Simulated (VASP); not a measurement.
# TePd (P6_3/mmc) in VASP: relaxation of shape and atoms at fixed volume with PBEsol

Aim: the relaxation of shape and atoms at fixed volume of TePd with PBEsol.

Program: VASP 6.6.1. These are calculated values, not measurements. Logs are shortened: lines on timing, memory, paths and dates and some standing lists are left out, and cuts for length are marked.

### Step 1. The cell of the first run

It takes space group P6_3/mmc (No. 194, hexagonal). The conventional cell has a = 4.288 Å, b = 4.288 Å, c = 5.809 Å, α = 90.00°, β = 90.00°, γ = 120.00°. Te (site symmetry -6m2) has 6 Pd at 2.87 Å and 6 Te at 3.82 Å within 3.9 Å. Within 3.8 Å of Pd (site symmetry -3m) lie 6 Te at 2.87 Å and 2 Pd at 2.90 Å.

### Step 2. Relaxation of shape and atoms at fixed volume, PBEsol (23.12 Å³/atom)

Contents of INCAR:

```
SYSTEM = TePd
PREC     = Accurate       ! precision mode
ENCUT    = 600            ! plane-wave cutoff, eV
EDIFF    = 1E-7           ! SCF threshold, eV
ISMEAR   = 0              ! smearing method
SIGMA    = 0.1            ! smearing width, eV
LREAL    = .False.        ! projectors in reciprocal space
LASPH    = .True.         ! aspherical terms in the spheres
NELM     = 60             ! most SCF steps
ALGO     = Normal         ! electronic algorithm
ISIF     = 4              ! what is computed and relaxed
LWAVE    = .False.        ! write WAVECAR
LCHARG   = .False.        ! write CHGCAR
GGA      = PS             ! functional
IBRION   = 2              ! ionic algorithm
NSW      = 50             ! ionic steps
EDIFFG   = -0.01          ! ionic threshold
```

Contents of KPOINTS:

```
Automatic mesh
0
Gamma
  12 12 8
  0 0 0
```

Contents of POSCAR:

```
TePd
1.0
    4.2875982063      0.0000000000      0.0000000000
   -2.1437991032      3.7131689679      0.0000000000
    0.0000000000      0.0000000000      5.8089153637
Te Pd
2 2
Direct
    0.3333333333      0.6666666667      0.2500000000
    0.6666666667      0.3333333333      0.7500000000
    0.0000000000      0.0000000000      0.0000000000
    0.0000000000      0.0000000000      0.5000000000
```

Potentials or basis: VASP PAW PBE potentials, release 64 (Te, Pd).

Launch:

```
> cat potpaw_PBE.64/Te/POTCAR potpaw_PBE.64/Pd/POTCAR > POTCAR
> mpirun -np 1 vasp_std > vasp.out
```

OUTCAR:

```text
SYSTEM = TePd
   PREC = Accurate
   ENCUT = 600
   EDIFF = 1E-7
   ISMEAR = 0
   LREAL = .False.
   LASPH = .True.
   NELM = 60
   ISIF = 4
   GGA = PS
   IBRION = 2
   NSW = 50
   EDIFFG = -0.01

 ion  position               nearest neighbor table
   1  0.333  0.667  0.250-   3 2.87   4 2.87   3 2.87   4 2.87   3 2.87   4 2.87
   2  0.667  0.333  0.750-   3 2.87   4 2.87   3 2.87   4 2.87   3 2.87   4 2.87
   3  0.000  0.000  0.000-   1 2.87   2 2.87   2 2.87   1 2.87   2 2.87   1 2.87   4 2.90   4 2.90

   4  0.000  0.000  0.500-   1 2.87   2 2.87   2 2.87   1 2.87   2 2.87   1 2.87   3 2.90   3 2.90

  LATTYP: Found a hexagonal cell.
 ALAT       =     4.2875982063
 C/A-ratio  =     1.3548180320

  Lattice vectors:

 A1 = (   4.2875982063,   0.0000000000,   0.0000000000)
 A2 = (  -2.1437991032,   3.7131689679,   0.0000000000)
 A3 = (   0.0000000000,   0.0000000000,   5.8089153637)

Analysis of symmetry for initial positions (statically):
=====================================================================
 Subroutine PRICEL returns:
 Original cell was already a primitive cell.

 Routine SETGRP: Setting up the symmetry group for a
 hexagonal supercell.

 Subroutine GETGRP returns: Found 24 space group operations
 (whereof 12 operations were pure point group operations)
 out of a pool of 24 trial point group operations.

The static configuration has the point symmetry D_3d.
 The point group associated with its full space group is D_6h.

Analysis of symmetry for dynamics (positions and initial velocities):
=====================================================================
 Subroutine PRICEL returns:
 Original cell was already a primitive cell.

 Routine SETGRP: Setting up the symmetry group for a
 hexagonal supercell.

 Subroutine GETGRP returns: Found 24 space group operations
 (whereof 12 operations were pure point group operations)
 out of a pool of 24 trial point group operations.

The dynamic configuration has the point symmetry D_3d.
 The point group associated with its full space group is D_6h.

 Subroutine INISYM returns: Found 24 space group operations
 (whereof 12 operations are pure point group operations),
 and found     1 'primitive' translations

----------------------------------------------------------------------------------------

                                     Primitive cell

  volume of cell :      92.4813

  direct lattice vectors                    reciprocal lattice vectors
     4.287598206  0.000000000  0.000000000     0.233230809  0.134655871  0.000000000
    -2.143799103  3.713168968  0.000000000     0.000000000  0.269311741  0.000000000
[... 96 lines left out ...]
   ISYM   =      2    0-nonsym 1-usesym 2-fastsym
   POTIM  = 0.5000    time-step for ionic-motion
   TEBEG  =    0.0;   TEEND  =   0.0 temperature during run
   PSTRESS=    0.0 pullay stress
   NELECT =      32.0000    total number of electrons
   NUPDOWN=      -1.0000    fix difference up-down
   EMIN   =  10.00;   EMAX   =-10.00  energy-range for DOS
   EFERMI =   0.00;   METHOD = LEGACY
   ISMEAR =     0;   SIGMA  =   0.10  broadening in eV -4-tet -1-fermi 0-gaus
   EFERMI_NEDOS =   21; number of points for ismear=-14 and -15
   IALGO  =     38    algorithm
   IMIX   =      4    mixing-type and parameters
     AMIX     =   0.40;   BMIX     =  1.00
     AMIX_MAG =   1.60;   BMIX_MAG =  1.00
  volume/ion in A,a.u.               =      23.12       156.02
  Fermi-wavevector in a.u.,A,eV,Ry     =   1.149318  2.171896 17.972369  1.320932
  Thomas-Fermi vector in A             =   2.285988
   LORBIT       =      0    0 simple, 1 ext, 2 COOP (PROOUT), +10 PAW based schemes
   GGA     = PS    functional components
   LHFCALC =     F    Hartree Fock is set to
   AEXX    =    0.0000 exact exchange contribution
   IVDW    =     0    specifies the selected vdW correction
   LEPSILON=     F    determine dielectric tensor
   LRPA    =     F    only Hartree local field effects (RPA)
 conjugate gradient relaxation of ions
 non-spin polarized calculation
 Gauss-broadening in eV      SIGMA  =   0.10
  energy-cutoff  :      600.00
  volume of cell :       92.48
 maximum number of plane-waves:      3131
 NGX is ok and might be reduce to    36
   NGX = 17   NGY = 17   NGZ = 23

 number of electron      31.9999995 magnetization

 Free energy of the ion-electron system (eV)
  ---------------------------------------------------
  ext. energy  EPLUGINS =         0.00000000
  ---------------------------------------------------
  free energy    TOTEN  =       -20.26405064 eV

  energy without entropy =      -20.25094846  energy(sigma->0) =      -20.25749955

 E-fermi :   7.7059     XC(G=0): -10.8404

 val. band max:        7.7041667016   @ k =   0.3333   0.3333   0.1250
 cond. band min:       7.7061776980   @ k =   0.1667   0.0000   0.3750
 fundamental gap:      0.0020109965
 Fermi energy:         7.7058874484

 k-point     1 :       0.0000    0.0000    0.0000
  band No.  band energies     occupation
      1      -5.1180      2.00000
      2      -3.1170      2.00000
      3       1.8803      2.00000
      4       2.8776      2.00000
      5       2.8776      2.00000
      6       3.8003      2.00000
[... 541 lines left out ...]
     19      11.2071      0.00000
     20      11.6456      0.00000

 [... further k-points ...]

------------------------ aborting loop because EDIFF is reached ----------------------------------------

  FORCE on cell =-STRESS in cart. coord.  units (eV):
  Direction    XX          YY          ZZ          XY          YZ          ZX
  --------------------------------------------------------------------------------------
  -------------------------------------------------------------------------------------
  Total       -5.0484073     -5.0484073     -5.0099120      0.0000000     -0.0000000      0.0000000
  in kB      -87.4603328    -87.4603328    -86.7934274      0.0000000     -0.0000000      0.0000000
  external PRESSURE =     -87.2380310 kB  Pullay stress =       0.0000000 kB

 VOLUME and BASIS-vectors are now :
 -----------------------------------------------------------------------------
  energy-cutoff  :      600.00
  volume of cell :       92.48
      direct lattice vectors                 reciprocal lattice vectors
     4.287598206  0.000000000  0.000000000     0.233230809  0.134655871  0.000000000
    -2.143799103  3.713168968  0.000000000     0.000000000  0.269311741  0.000000000
     0.000000000  0.000000000  5.808915364     0.000000000  0.000000000  0.172149177

 POSITION                                       TOTAL-FORCE (eV/Angst)
 -----------------------------------------------------------------------------------
     -0.00000      2.47545      1.45223        -0.000000      0.000000      0.000000
      2.14380      1.23772      4.35669         0.000000      0.000000      0.000000
      0.00000      0.00000      0.00000        -0.000000     -0.000000      0.000000
      0.00000      0.00000      2.90446        -0.000000     -0.000000      0.000000
 -----------------------------------------------------------------------------------
    total drift:                               -0.000000      0.000000      0.000000

  FREE ENERGIE OF THE ION-ELECTRON SYSTEM (eV)
  ---------------------------------------------------
  free  energy   TOTEN  =       -20.2640506450 eV

  energy  without entropy=      -20.2509484579  energy(sigma->0) =      -20.25749955

 reached required accuracy - stopping structural energy minimisation
```

Wall time 1.8 min (1 thread of Intel Xeon 6975P-C (Granite Rapids), shared host); peak memory 0.38 GiB.

What came out:

```yaml
Free_energy: -20.2641 eV
Pressure_after_relaxing: -8.7 GPa
Band_gap_on_the_k_mesh: zero (bands 16 and 17 overlap by 1.22 eV)
```

Final structure:
```
Te Pd
1.0
     4.28760    0.00000    0.00000
    -2.14380    3.71317    0.00000
     0.00000    0.00000    5.80892
Te Pd
2 2
Direct
  0.33333 0.66667 0.25000
  0.66667 0.33333 0.75000
  0.00000 0.00000 0.00000
  0.00000 0.00000 0.50000
```

Levels at points of the mesh, in eV from the Fermi level:
```csv
k point,band 14,band 15,band 16,band 17,band 18,band 19
"(0.00, 0.00, 0.00)",-0.98,-0.17,0.45,1.58,1.58,2.45
"(0.50, 0.00, 0.00)",-1.85,-1.83,-1.52,0.80,1.99,3.85
"(0.00, 0.00, 0.50)",-1.70,0.77,0.77,0.77,0.77,4.22
"(0.50, 0.00, 0.50)",-2.26,-0.33,-0.33,0.34,0.34,3.29
```

Caveat: the PAW data sets were made with another functional, which shifts forces and pressure a little; spin-orbit coupling is left out, which moves the levels of the heavy elements.
